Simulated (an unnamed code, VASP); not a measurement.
# SmS in two plane-wave programs

One calculation is typed for both programs; each brings its own data sets and cutoff. How far apart do they land? The cell comes out of the VASP series on this material, whose earlier steps may have relaxed, scaled or displaced it; both programs get it as it stands.

Main program and level: unnamed code; plane waves, with VASP 6.6.1 beside it; band structure at r2SCAN, DFT+U, single point at r2SCAN, DFT+U and band structure at r2SCAN, DFT+U, spin-orbit coupling.

In doubt: a part-filled 4f shell, where there is one, can sit in one of many states, so energies may not be the lowest and differences between runs may mislead; derivatives with an open 4f shell can jump between states, which bears on forces and vibrations.

### Step 1. The structure

Symmetry: Fm-3m, No. 225, cubic system. Conventional cell: a = 5.845 Å, b = 5.845 Å, c = 5.845 Å, α = 90.00°, β = 90.00°, γ = 90.00°. Sm has 6 S at 2.92 Å nearest. Nearest to S lie 6 Sm at 2.92 Å. Farther neighbours and most contacts between anions are not listed.

Coordinates:

```xyz
2
Lattice="0.0000 2.9226 2.9226 2.9226 0.0000 2.9226 2.9226 2.9226 0.0000" Properties=species:S:1:pos:R:3 pbc="T T T"
Sm    2.9226    2.9226    2.9226
S     0.0000    0.0000    0.0000
```

### Step 2. VASP: band structure, r2SCAN, DFT+U

Levels along a path test the potential and the projectors away from the mesh points.

Lines of VASP's logs that name or quote its potential files are left out.

Input file INCAR:

```
SYSTEM = SmS
PREC = Accurate
ENCUT = 450
EDIFF = 1E-06
NELM = 150
ISMEAR = 0
SIGMA = 0.05
LREAL = .FALSE.
ALGO = Normal
METAGGA = R2SCAN
LASPH = .TRUE.
NBANDS = 24
ISPIN = 2
MAGMOM = 5.454 -0.083
LDAU = .TRUE.
LDAUTYPE = 2
LDAUL = 3 -1
LDAUU = 6 0
LDAUJ = 0 0
LDAUPRINT = 1
LMAXMIX = 6
AMIX = 0.2
BMIX = 1E-04
AMIX_MAG = 0.8
BMIX_MAG = 1E-04
LORBIT = 11
LWAVE = .FALSE.
LCHARG = .FALSE.
KPAR = 2
```

Input file POSCAR:

```
SmS
1.0
    0.0000000000      2.9225601002      2.9225601002
    2.9225601002      0.0000000000      2.9225601002
    2.9225601002      2.9225601002      0.0000000000
Sm S
1 1
Direct
    0.5000000000      0.5000000000      0.5000000000
    0.0000000000      0.0000000000      0.0000000000
```

Input file KPOINTS:

```
Automatic mesh
0
Gamma
7 7 7
0 0 0
```

Input file KPOINTS_OPT:

```
Line mode
16
Line-mode
Reciprocal
  0.00000000   0.00000000   0.00000000 GAMMA
  0.50000000   0.00000000   0.50000000 X

  0.50000000   0.00000000   0.50000000 X
  0.50000000   0.25000000   0.75000000 W

  0.50000000   0.25000000   0.75000000 W
  0.37500000   0.37500000   0.75000000 K

  0.37500000   0.37500000   0.75000000 K
  0.00000000   0.00000000   0.00000000 GAMMA

  0.00000000   0.00000000   0.00000000 GAMMA
  0.50000000   0.50000000   0.50000000 L

  0.50000000   0.50000000   0.50000000 L
  0.62500000   0.25000000   0.62500000 U

  0.62500000   0.25000000   0.62500000 U
  0.50000000   0.25000000   0.75000000 W

  0.50000000   0.25000000   0.75000000 W
  0.50000000   0.50000000   0.50000000 L

  0.50000000   0.50000000   0.50000000 L
  0.37500000   0.37500000   0.75000000 K

  0.62500000   0.25000000   0.62500000 U
  0.50000000   0.00000000   0.50000000 X
```

The projector-augmented-wave data sets are Sm and S (PBE family, release 64).

The run is started by

```console
> mpirun -np 2 vasp_std
```

Numbers of over 12 decimals in the logs are rounded to 6 here.

What it wrote:

```text
[banner, memory and clock lines left out]
running    2 mpi-ranks, on    1 nodes
 distrk:  each k-point on    1 cores,    2 groups
 distr:  one band on    1 cores,    1 groups

 POSCAR found type information on POSCAR SmS
 POSCAR found :  2 types and       2 ions
|                                                                             |
|               ----> ADVICE to this user running VASP <----                  |
|                                                                             |
|     You enforced a specific xc type in the INCAR file but a different       |
|     [... a line on the potential file left out ...]
|     I HOPE YOU KNOW WHAT YOU ARE DOING!                                     |
|                                                                             |

 LDA part: xc-table for (None), standard interpolation
 POSCAR, INCAR and KPOINTS ok, starting setup
 FFT: planning ... GRIDC
 FFT: planning ... GRID_SOFT
 FFT: planning ... GRID
 WAVECAR not read
 entering main loop
       N       E                     dE             d eps       ncg     rms          rms(c)
DAV:   1     0.938415724298E+02    0.93842E+02   -0.73172E+03  2720   0.312E+03
DAV:   2    -0.291438045729E+02   -0.12299E+03   -0.11176E+03  2800   0.361E+02
DAV:   3    -0.440438719860E+02   -0.14900E+02   -0.14483E+02  3344   0.844E+01
DAV:   4    -0.457152377698E+02   -0.16714E+01   -0.15629E+01  3472   0.202E+01
DAV:   5    -0.458521598270E+02   -0.13692E+00   -0.13667E+00  3136   0.658E+00    0.915E+01
DAV:   6    -0.468029307602E+02   -0.95077E+00   -0.32569E+01  2600   0.866E+01    0.510E+01
DAV:   7    -0.460953187521E+02    0.70761E+00   -0.53235E+00  2728   0.469E+01    0.335E+01
DAV:   8    -0.462384288716E+02   -0.14311E+00   -0.10504E+00  3288   0.108E+01    0.208E+01
DAV:   9    -0.465842206445E+02   -0.34579E+00   -0.13352E+00  2976   0.146E+01    0.125E+01
DAV:  10    -0.468684566455E+02   -0.28424E+00   -0.89315E-01  3424   0.746E+00    0.650E+00
DAV:  11    -0.467879737044E+02    0.80483E-01   -0.30163E-01  2536   0.163E+01    0.415E+00
DAV:  12    -0.469336133316E+02   -0.14564E+00   -0.37907E-01  3376   0.102E+01    0.401E+00
DAV:  13    -0.469049286620E+02    0.28685E-01   -0.88335E-02  2656   0.117E+01    0.156E+00
DAV:  14    -0.468966361935E+02    0.82925E-02   -0.35703E-02  3416   0.428E+00    0.530E-01
DAV:  15    -0.468969601642E+02   -0.32397E-03   -0.34850E-03  3592   0.989E-01    0.440E-01
DAV:  16    -0.468972348016E+02   -0.27464E-03   -0.64983E-03  2624   0.147E+00    0.298E-01
DAV:  17    -0.468970024273E+02    0.23237E-03   -0.15877E-03  3336   0.494E-01    0.205E-01
DAV:  18    -0.468970489556E+02   -0.46528E-04   -0.65417E-05  3576   0.121E-01    0.173E-01
DAV:  19    -0.468969582975E+02    0.90658E-04   -0.30690E-04  2728   0.154E-01    0.143E-01
DAV:  20    -0.468969885235E+02   -0.30226E-04   -0.72471E-05  3160   0.251E-01    0.844E-02
DAV:  21    -0.468970138775E+02   -0.25354E-04   -0.34595E-05  3560   0.160E-01    0.476E-02
DAV:  22    -0.468970162286E+02   -0.23510E-05   -0.19127E-05  3136   0.286E-02    0.212E-02
DAV:  23    -0.468970169114E+02   -0.68285E-06   -0.10719E-06  1544   0.962E-03
   1 F= -.46897017E+02 E0= -.46894068E+02  d E =-.589751E-02  mag=     5.8725
 Start KPOINTS_OPT (optional k-point list driver)
k-point batch [1-20\160]
       N       E                     dE             ncg
DAV:   1     0.467564910881E+02   -0.89022E+04     2760
DAV:   2    -0.254554954571E+04   -0.25923E+04     2896
DAV:   3    -0.282826551511E+04   -0.28272E+03     3152
DAV:   4    -0.285819176261E+04   -0.29926E+02     3576
DAV:   5    -0.286017167652E+04   -0.19799E+01     3016
DAV:   6    -0.286035234424E+04   -0.18067E+00     3096
DAV:   7    -0.286036811582E+04   -0.15772E-01     2952
DAV:   8    -0.286036909549E+04   -0.97967E-03     3056
DAV:   9    -0.286036919540E+04   -0.99913E-04     2816
DAV:  10    -0.286036920396E+04   -0.85542E-05     2216
DAV:  11    -0.286036920462E+04   -0.66048E-06     1816
[...]
k-point batch [141-160\160]
       N       E                     dE             ncg
DAV:   1    -0.681432458480E+02   -0.14771E+05     2744
DAV:   2    -0.253383521399E+04   -0.24657E+04     2792
DAV:   3    -0.281845305514E+04   -0.28462E+03     3280
DAV:   4    -0.284614316105E+04   -0.27690E+02     3512
DAV:   5    -0.284816275477E+04   -0.20196E+01     3160
DAV:   6    -0.284834411675E+04   -0.18136E+00     2976
DAV:   7    -0.284836415640E+04   -0.20040E-01     3024
DAV:   8    -0.284836537004E+04   -0.12136E-02     2992
DAV:   9    -0.284836550115E+04   -0.13111E-03     3040
DAV:  10    -0.284836551029E+04   -0.91374E-05     2312
DAV:  11    -0.284836551147E+04   -0.11798E-05     2016
DAV:  12    -0.284836551160E+04   -0.12567E-06     1776
```

OUTCAR, selected parts (step 2):

```text
ion  position               nearest neighbor table
   1  0.500  0.500  0.500-   2 2.92   2 2.92   2 2.92   2 2.92   2 2.92   2 2.92
   2  0.000  0.000  0.000-   1 2.92   1 2.92   1 2.92   1 2.92   1 2.92   1 2.92

  LATTYP: Found a face centered cubic cell.
 ALAT       =     5.8451202004

 Subroutine GETGRP returns: Found 48 space group operations
 (whereof 48 operations were pure point group operations)

The static configuration has the point symmetry O_h .

 Found     20 irreducible k-points:

   k-points           NKPTS =     20   k-points in BZ     NKDIM =     20   number of bands    NBANDS=     24

   dimension x,y,z NGX =    30 NGY =   30 NGZ =   30
   dimension x,y,z NGXF=    60 NGYF=   60 NGZF=   60

   ENCUT  =  450.0 eV  33.07 Ry    5.75 a.u.   7.15  7.15  7.15*2*pi/ulx,y,z

   NELECT =      22.0000    total number of electrons

 k-points in reciprocal lattice and weights: Automatic mesh
   0.00000000  0.00000000  0.00000000       0.003
   0.14285714  0.00000000  0.00000000       0.023
   0.28571429  0.00000000  0.00000000       0.023
   0.42857143  0.00000000  0.00000000       0.023
   0.14285714  0.14285714  0.00000000       0.017
   0.28571429  0.14285714  0.00000000       0.070
   0.42857143  0.14285714  0.00000000       0.070
  -0.42857143  0.14285714  0.00000000       0.070
  -0.28571429  0.14285714  0.00000000       0.070
[...]
-0.42857143  0.42857143  0.14285714       0.070
  -0.28571429  0.42857143  0.14285714       0.070

atom =   1  type =  1  l = 3

 onsite density matrix

spin component  1

  0.8191 -0.0000  0.2099 -0.0000 -0.0000 -0.0000 -0.0000
 -0.0000  0.9830 -0.0000  0.0000 -0.0000  0.0000  0.0000
  0.2099 -0.0000  0.7107 -0.0000 -0.0000  0.0000 -0.0000
 -0.0000  0.0000 -0.0000  0.9816  0.0000 -0.0000 -0.0000
 -0.0000 -0.0000 -0.0000  0.0000  0.7107  0.0000 -0.2099
 -0.0000  0.0000  0.0000 -0.0000  0.0000  0.5481  0.0000
 -0.0000  0.0000 -0.0000 -0.0000 -0.2099  0.0000  0.8191

spin component  2

  0.0024 -0.0000  0.0011 -0.0000 -0.0000  0.0000 -0.0000
 -0.0000  0.0001  0.0000 -0.0000  0.0000  0.0000  0.0000
  0.0011  0.0000  0.0018 -0.0000  0.0000 -0.0000  0.0000
 -0.0000 -0.0000 -0.0000  0.0032  0.0000 -0.0000 -0.0000
 -0.0000  0.0000  0.0000  0.0000  0.0018 -0.0000 -0.0011
  0.0000  0.0000 -0.0000 -0.0000 -0.0000  0.0010 -0.0000
 -0.0000  0.0000  0.0000 -0.0000 -0.0011 -0.0000  0.0024

 occupancies and eigenvectors

  o =  0.0001  v =  0.0000  0.0000  0.0000  0.0000  0.0000  0.0000  0.0000  0.0000  1.0000 -0.0000  0.0000 -0.0000 -0.0000 -0.0000      0.0000  0.0000  0.0000  0.0000  0.0000  0.0000  0.0000  0.0000  0.0000  0.0000  0.0000  0.0000  0.0000  0.0000
  o =  0.0010  v =  0.0000  0.0000  0.0000  0.0000  0.0000  0.0000  0.0000  0.0129  0.0000 -0.0167 -0.0000  0.7904  0.0021  0.6122      0.0000  0.0000  0.0000  0.0000  0.0000  0.0000  0.0000  0.0000  0.0000  0.0000  0.0000  0.0000  0.0000  0.0000
  o =  0.0010  v =  0.0000  0.0000  0.0000  0.0000  0.0000  0.0000  0.0000  0.6122 -0.0000 -0.7904  0.0000 -0.0167 -0.0017 -0.0129      0.0000  0.0000  0.0000  0.0000  0.0000  0.0000  0.0000  0.0000  0.0000  0.0000  0.0000  0.0000  0.0000  0.0000
  o =  0.0010  v =  0.0000  0.0000  0.0000  0.0000  0.0000  0.0000  0.0000 -0.0010 -0.0000  0.0013 -0.0000  0.0017 -1.0000  0.0013      0.0000  0.0000  0.0000  0.0000  0.0000  0.0000  0.0000  0.0000  0.0000  0.0000  0.0000  0.0000  0.0000  0.0000
  o =  0.0032  v =  0.0000  0.0000  0.0000  0.0000  0.0000  0.0000  0.0000 -0.0074  0.0000 -0.0057 -1.0000  0.0015  0.0000 -0.0020      0.0000  0.0000  0.0000  0.0000  0.0000  0.0000  0.0000  0.0000  0.0000  0.0000  0.0000  0.0000  0.0000  0.0000
  o =  0.0032  v =  0.0000  0.0000  0.0000  0.0000  0.0000  0.0000  0.0000 -0.7895 -0.0000 -0.6116  0.0094  0.0306  0.0000 -0.0395      0.0000  0.0000  0.0000  0.0000  0.0000  0.0000  0.0000  0.0000  0.0000  0.0000  0.0000  0.0000  0.0000  0.0000
  o =  0.0032  v =  0.0000  0.0000  0.0000  0.0000  0.0000  0.0000  0.0000 -0.0395 -0.0000 -0.0306 -0.0020 -0.6116 -0.0000  0.7896      0.0000  0.0000  0.0000  0.0000  0.0000  0.0000  0.0000  0.0000  0.0000  0.0000  0.0000  0.0000  0.0000  0.0000
  o =  0.5481  v = -0.0013  0.0000  0.0016  0.0000  0.7657 -0.2488  0.5931  0.0000  0.0000  0.0000  0.0000  0.0000  0.0000  0.0000      0.0000  0.0000  0.0000  0.0000  0.0000  0.0000  0.0000  0.0000  0.0000  0.0000  0.0000  0.0000  0.0000  0.0000
  o =  0.5481  v = -0.6124 -0.0000  0.7906  0.0000 -0.0020 -0.0015 -0.0015  0.0000  0.0000  0.0000  0.0000  0.0000  0.0000  0.0000      0.0000  0.0000  0.0000  0.0000  0.0000  0.0000  0.0000  0.0000  0.0000  0.0000  0.0000  0.0000  0.0000  0.0000
  o =  0.5481  v = -0.0013 -0.0000  0.0017 -0.0000  0.1967  0.9685  0.1524  0.0000  0.0000  0.0000  0.0000  0.0000  0.0000  0.0000      0.0000  0.0000  0.0000  0.0000  0.0000  0.0000  0.0000  0.0000  0.0000  0.0000  0.0000  0.0000  0.0000  0.0000
  o =  0.9816  v = -0.0010 -0.0000 -0.0008 -1.0000 -0.0038 -0.0000  0.0049  0.0000  0.0000  0.0000  0.0000  0.0000  0.0000  0.0000      0.0000  0.0000  0.0000  0.0000  0.0000  0.0000  0.0000  0.0000  0.0000  0.0000  0.0000  0.0000  0.0000  0.0000
  o =  0.9816  v =  0.0002 -0.0000  0.0001 -0.0062  0.6124 -0.0000 -0.7906  0.0000  0.0000  0.0000  0.0000  0.0000  0.0000  0.0000      0.0000  0.0000  0.0000  0.0000  0.0000  0.0000  0.0000  0.0000  0.0000  0.0000  0.0000  0.0000  0.0000  0.0000
  o =  0.9816  v =  0.7906 -0.0000  0.6124 -0.0013 -0.0001 -0.0000  0.0002  0.0000  0.0000  0.0000  0.0000  0.0000  0.0000  0.0000      0.0000  0.0000  0.0000  0.0000  0.0000  0.0000  0.0000  0.0000  0.0000  0.0000  0.0000  0.0000  0.0000  0.0000
  o =  0.9830  v = -0.0000 -1.0000 -0.0000  0.0000 -0.0000 -0.0000  0.0000  0.0000  0.0000  0.0000  0.0000  0.0000  0.0000  0.0000      0.0000  0.0000  0.0000  0.0000  0.0000  0.0000  0.0000  0.0000  0.0000  0.0000  0.0000  0.0000  0.0000  0.0000

 average (electrostatic) potential at core
       1 -45.4248       2 -90.1323

 E-fermi :   5.1026

 spin component 1
 k-point     1 :       0.0000    0.0000    0.0000
  band No.  band energies     occupation
    ...
      8       0.7855      1.00000
      9       1.0193      1.00000
     10       2.7927      1.00000
     11       2.7927      1.00000
     12       2.7927      1.00000
     13       5.1732      0.02289
     14       5.1737      0.02224
     15       5.1737      0.02224
     16       5.8490      0.00000
     17       5.8490      0.00000
    ...

 k-point     2 :       0.1429    0.0000    0.0000
  band No.  band energies     occupation
    ...
     10       2.2087      1.00000
     11       2.3825      1.00000
     12       2.3825      1.00000
     13       5.1005      0.52373
     14       5.1008      0.52076
     15       5.1747      0.02074
     16       6.0190      0.00000
     17       6.2852      0.00000
     18       6.2853      0.00000
     19       7.4662      0.00000
    ...

 k-point     3 :       0.2857    0.0000    0.0000
  band No.  band energies     occupation
    ...
     10       1.6740      1.00000
     11       1.7989      1.00000
     12       1.7989      1.00000
     13       5.0282      0.98238
     14       5.0284      0.98207
     15       5.1773      0.01730
     16       6.5127      0.00000
     17       7.2995      0.00000
     18       7.2995      0.00000
     19       9.0729      0.00000
    ...

 k-point     4 :       0.4286    0.0000    0.0000
  band No.  band energies     occupation
    ...
     10       1.5083      1.00000
     11       1.5210      1.00000
     12       1.5210      1.00000
     13       4.9989      0.99832
     14       4.9992      0.99828
     15       5.1797      0.01468
     16       7.5527      0.00000
     17       8.4854      0.00000
     18       8.4855      0.00000
     19       8.9624      0.00000
    ...

 k-point     5 :       0.1429    0.1429    0.0000
  band No.  band energies     occupation
    ...
      8       0.7951      1.00000
      9       1.0324      1.00000
     10       1.9348      1.00000
     11       2.5258      1.00000
     12       2.5258      1.00000
     13       5.1369      0.16587
     14       5.1369      0.16585
     15       5.1377      0.16073
     16       5.3322      0.00000
     17       6.8167      0.00000
    ...

 k-point     6 :       0.2857    0.1429    0.0000
  band No.  band energies     occupation
    ...
     10       1.6412      1.00000
     11       2.0045      1.00000
     12       2.0993      1.00000
     13       5.0031      0.99757
     14       5.0633      0.86693
     15       5.1635      0.04248
     16       5.5097      0.00000
     17       7.5395      0.00000
     18       7.6438      0.00000
     19       8.1256      0.00000
    ...

  Total        0.0118471      0.0118471      0.0118471     -0.0000000     -0.0000000      0.0000000
  in kB        0.3801901      0.3801901      0.3801901     -0.0000000     -0.0000000      0.0000000
  external PRESSURE =       0.3801901 kB  Pullay stress =       0.0000000 kB

  energy-cutoff  :      450.00
  volume of cell :       49.93
      direct lattice vectors                 reciprocal lattice vectors
     0.000000000  2.922560100  2.922560100    -0.171082880  0.171082880  0.171082880
     2.922560100  0.000000000  2.922560100     0.171082880 -0.171082880  0.171082880
     2.922560100  2.922560100  0.000000000     0.171082880  0.171082880 -0.171082880

 POSITION                                       TOTAL-FORCE (eV/Angst)
 -----------------------------------------------------------------------------------
      2.92256      2.92256      2.92256         0.000000      0.000000      0.000000
      0.00000      0.00000      0.00000        -0.000000     -0.000000     -0.000000
 -----------------------------------------------------------------------------------
    total drift:                                0.000000     -0.000000      0.000000

  FREE ENERGIE OF THE ION-ELECTRON SYSTEM (eV)
  ---------------------------------------------------
  free  energy   TOTEN  =       -46.8970169114 eV

  energy  without entropy=      -46.8911194039  energy(sigma->0) =      -46.89406816

 total charge
# of ion       s       p       d       f       tot
--------------------------------------------------
    1        2.037   5.729   0.354   5.577  13.696
    2        1.307   2.481   0.000   0.000   3.788
--------------------------------------------------
tot          3.343   8.210   0.354   5.577  17.484

 magnetization (x)
# of ion       s       p       d       f       tot
--------------------------------------------------
    1       -0.033  -0.163   0.097   5.553   5.454
    2       -0.009  -0.074   0.000   0.000  -0.083
--------------------------------------------------
tot         -0.042  -0.236   0.097   5.553   5.371

[... 6 further parts left out ...]
```

Spin-orbit coupling is off here; with elements this heavy it splits and shifts levels by tenths of an eV or more.

[end of part 1 of 3]

[Lines on the potential files, build, host, timing and source positions are cut from VASP's logs without a mark.]

[Logs are printed without paths, hosts, clocks, repeated set-up lines and the standing remarks that a program may print on its own settings, such as how far it seeks lower states.]

[Hosts, paths, dates, database ids (printed as entryN), source tags and the programs' standing remarks are cut or masked in the printed files.]
